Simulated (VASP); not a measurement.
# YbAg (Pm-3m) in VASP: single point with LDA

Aim: the single point of YbAg with LDA.

All numbers are computed with VASP 6.6.1; they aren't measurements. Logs are shortened: lines on timing, memory, paths and dates and some standing lists are left out, and cuts for length are marked.

## (1) The cell of the first run

The structure is cubic, space group Pm-3m (No. 221). The conventional cell has a = 3.679 Å, b = 3.679 Å, c = 3.679 Å, α = 90.00°, β = 90.00°, γ = 90.00°. Within 4.2 Å of Yb (site symmetry m-3m) lie 8 Ag at 3.19 Å and 6 Yb at 3.68 Å. Ag (site symmetry m-3m) has 8 Yb at 3.19 Å and 6 Ag at 3.68 Å within 4.2 Å.

## (2) Single point, LDA

Contents of INCAR:

```
SYSTEM = YbAg
PREC = Accurate ; ENCUT = 520
EDIFF = 1E-6 ; ISMEAR = -1
SIGMA = 0.05 ; LREAL = .False.
LASPH = .True. ; NELM = 100
ALGO = Normal ; ISIF = 2
LWAVE = .False. ; LCHARG = .False.
GGA = CA ; NBANDS = 24
```

Contents of KPOINTS:

```
Automatic mesh
0
Gamma
  8 8 8
  0.5 0.5 0.5
```

Contents of POSCAR:

```
YbAg
1.0
    3.6787000000      0.0000000000      0.0000000000
    0.0000000000      3.6787000000      0.0000000000
    0.0000000000      0.0000000000      3.6787000000
Yb Ag
1 1
Direct
    0.5000000000      0.5000000000      0.5000000000
    0.0000000000      0.0000000000      0.0000000000
```

Potentials or basis: VASP PAW PBE potentials, release 64 (Yb, Ag).

Run with:

```
> cat potpaw_PBE.64/Yb/POTCAR potpaw_PBE.64/Ag/POTCAR > POTCAR
> mpirun -np 1 vasp_std > vasp.out
```

OUTCAR:

```text
SYSTEM = YbAg
   PREC = Accurate
   ENCUT = 520
   EDIFF = 1E-6
   ISMEAR = -1
   LREAL = .False.
   LASPH = .True.
   NELM = 100
   ISIF = 2
   GGA = CA

 ion  position               nearest neighbor table
   1  0.500  0.500  0.500-   2 3.19   2 3.19   2 3.19   2 3.19   2 3.19   2 3.19   2 3.19   2 3.19

   2  0.000  0.000  0.000-   1 3.19   1 3.19   1 3.19   1 3.19   1 3.19   1 3.19   1 3.19   1 3.19

  LATTYP: Found a simple cubic cell.
 ALAT       =     3.6787000000

  Lattice vectors:

 A1 = (   3.6787000000,   0.0000000000,   0.0000000000)
 A2 = (   0.0000000000,   3.6787000000,   0.0000000000)
 A3 = (   0.0000000000,   0.0000000000,   3.6787000000)

Analysis of symmetry for initial positions (statically):
=====================================================================
 Subroutine PRICEL returns:
 Original cell was already a primitive cell.

 Routine SETGRP: Setting up the symmetry group for a
 simple cubic supercell.

 Subroutine GETGRP returns: Found 48 space group operations
 (whereof 48 operations were pure point group operations)
 out of a pool of 48 trial point group operations.

The static configuration has the point symmetry O_h .

Analysis of symmetry for dynamics (positions and initial velocities):
=====================================================================
 Subroutine PRICEL returns:
 Original cell was already a primitive cell.

 Routine SETGRP: Setting up the symmetry group for a
 simple cubic supercell.

 Subroutine GETGRP returns: Found 48 space group operations
 (whereof 48 operations were pure point group operations)
 out of a pool of 48 trial point group operations.

The dynamic configuration has the point symmetry O_h .

 Subroutine INISYM returns: Found 48 space group operations
 (whereof 48 operations are pure point group operations),
 and found     1 'primitive' translations

----------------------------------------------------------------------------------------

                                     Primitive cell

  volume of cell :      49.7832

  direct lattice vectors                    reciprocal lattice vectors
     3.678700000  0.000000000  0.000000000     0.271835159  0.000000000  0.000000000
     0.000000000  3.678700000  0.000000000     0.000000000  0.271835159  0.000000000
[... 74 lines left out ...]
   ISPIN  =      1    spin polarized calculation?
   LNONCOLLINEAR =      F non collinear calculations
   LSORBIT =      F    spin-orbit coupling
   LASPH  =      T    aspherical Exc in radial PAW
   ENCUT  =  520.0 eV  38.22 Ry    6.18 a.u.   6.84  6.84  6.84*2*pi/ulx,y,z
   NELM   =    100;   NELMIN=  2; NELMDL= -5     # of ELM steps
   EDIFF  = 0.1E-05   stopping-criterion for ELM
   LREAL  =      F    real-space projection
   EDIFFG = 0.1E-04   stopping-criterion for IOM
   NSW    =      0    number of steps for IOM
   IBRION =     -1    ionic relax: 0-MD 1-quasi-New 2-CG
   NFREE  =      0    steps in history (QN), initial steepest desc. (CG)
   ISIF   =      2    stress and relaxation
   ISYM   =      2    0-nonsym 1-usesym 2-fastsym
   POTIM  = 0.5000    time-step for ionic-motion
   TEBEG  =    0.0;   TEEND  =   0.0 temperature during run
   PSTRESS=    0.0 pullay stress
   NELECT =      35.0000    total number of electrons
   NUPDOWN=      -1.0000    fix difference up-down
   EMIN   =  10.00;   EMAX   =-10.00  energy-range for DOS
   EFERMI =   0.00;   METHOD = LEGACY
   ISMEAR =    -1;   SIGMA  =   0.05  broadening in eV -4-tet -1-fermi 0-gaus
   EFERMI_NEDOS =   21; number of points for ismear=-14 and -15
   IALGO  =     38    algorithm
   IMIX   =      4    mixing-type and parameters
     AMIX     =   0.40;   BMIX     =  1.00
     AMIX_MAG =   1.60;   BMIX_MAG =  1.00
  volume/ion in A,a.u.               =      24.89       167.98
  Fermi-wavevector in a.u.,A,eV,Ry     =   1.455693  2.750861 28.831320  2.119042
  Thomas-Fermi vector in A             =   2.572698
   LORBIT       =      0    0 simple, 1 ext, 2 COOP (PROOUT), +10 PAW based schemes
   GGA     = CA    functional components
   LHFCALC =     F    Hartree Fock is set to
   AEXX    =    0.0000 exact exchange contribution
   IVDW    =     0    specifies the selected vdW correction
   LEPSILON=     F    determine dielectric tensor
   LRPA    =     F    only Hartree local field effects (RPA)
 non-spin polarized calculation
  energy-cutoff  :      520.00
  volume of cell :       49.78
 maximum number of plane-waves:      1352
 NGX is ok and might be reduce to    28
   NGX = 13   NGY = 13   NGZ = 13

 number of electron      35.0000007 magnetization

 Free energy of the ion-electron system (eV)
  ---------------------------------------------------
  ext. energy  EPLUGINS =         0.00000000
  ---------------------------------------------------
  free energy    TOTEN  =        -8.52827705 eV

  energy without entropy =       -8.50385323  energy(sigma->0) =       -8.51606514

 E-fermi :   3.7625     XC(G=0): -11.0470

 val. band max:        3.7538810909   @ k =   0.4375   0.4375   0.3125
 cond. band min:       3.7800815273   @ k =   0.3125   0.0625   0.0625
 fundamental gap:      0.0262004363
 Fermi energy:         3.7625111048

 k-point     1 :       0.0625    0.0625    0.0625
  band No.  band energies     occupation
      1     -47.5344      2.00000
      2     -19.9791      2.00000
      3     -19.9772      2.00000
      4     -19.9772      2.00000
      5      -2.3475      2.00000
      6      -1.3875      2.00000
[... 529 lines left out ...]
     23       9.2263      0.00000
     24      11.5885      0.00000

------------------------ aborting loop because EDIFF is reached ----------------------------------------

  FORCE on cell =-STRESS in cart. coord.  units (eV):
  Direction    XX          YY          ZZ          XY          YZ          ZX
  --------------------------------------------------------------------------------------
  -------------------------------------------------------------------------------------
  Total       -2.1422927     -2.1422927     -2.1422927      0.0000000      0.0000000     -0.0000000
  in kB      -68.9455561    -68.9455561    -68.9455561      0.0000000      0.0000000     -0.0000000
  external PRESSURE =     -68.9455561 kB  Pullay stress =       0.0000000 kB

 VOLUME and BASIS-vectors are now :
 -----------------------------------------------------------------------------
  energy-cutoff  :      520.00
  volume of cell :       49.78
      direct lattice vectors                 reciprocal lattice vectors
     3.678700000  0.000000000  0.000000000     0.271835159  0.000000000  0.000000000
     0.000000000  3.678700000  0.000000000     0.000000000  0.271835159  0.000000000
     0.000000000  0.000000000  3.678700000     0.000000000  0.000000000  0.271835159

 POSITION                                       TOTAL-FORCE (eV/Angst)
 -----------------------------------------------------------------------------------
      1.83935      1.83935      1.83935         0.000000      0.000000      0.000000
      0.00000      0.00000      0.00000         0.000000      0.000000      0.000000
 -----------------------------------------------------------------------------------
    total drift:                                0.000000      0.000000      0.000000

  FREE ENERGIE OF THE ION-ELECTRON SYSTEM (eV)
  ---------------------------------------------------
  free  energy   TOTEN  =        -8.5282770460 eV

  energy  without entropy=       -8.5038532311  energy(sigma->0) =       -8.51606514
```

OSZICAR:

```text
N       E                     dE             d eps       ncg     rms          rms(c)
DAV:   1     0.206603760000E+03    0.20660E+03   -0.13125E+04  1400   0.936E+03
DAV:   2     0.156429865397E+02   -0.19096E+03   -0.18207E+03  1360   0.868E+02
DAV:   3    -0.549569597546E+01   -0.21139E+02   -0.20767E+02  1456   0.134E+02
[... 14 lines left out ...]
DAV:  18    -0.852958319904E+01    0.50414E-02   -0.89774E-04  1488   0.197E+00    0.126E+00
DAV:  19    -0.852830303360E+01    0.12802E-02   -0.62163E-04  1864   0.115E+00    0.191E-01
DAV:  20    -0.852831301281E+01   -0.99792E-05   -0.17005E-04  1608   0.213E-01    0.230E-01
DAV:  21    -0.852828187124E+01    0.31142E-04   -0.11846E-05  1584   0.102E-01    0.107E-01
DAV:  22    -0.852827683187E+01    0.50394E-05   -0.10469E-05  1688   0.166E-01    0.106E-01
DAV:  23    -0.852827704604E+01   -0.21418E-06   -0.42183E-06  1208   0.177E-02
   1 F= -.85282770E+01 E0= -.85160651E+01  d E =-.244238E-01
```

Wall time 23 s (1 thread of Intel Xeon Platinum 8488C (Sapphire Rapids), shared host); peak memory 0.16 GiB.

What came out:

| Item | Value |
| --- | --- |
| Free energy | -8.5283 eV |
| Pressure | -6.9 GPa |
| Band gap on the k mesh | zero (an odd number of electrons rules out a gap without spin polarisation) |

Caveat: the cell stands under tension; the PAW data sets were made with another functional, which shifts forces and pressure a little; spin-orbit coupling is left out, which moves the levels of the heavy elements.
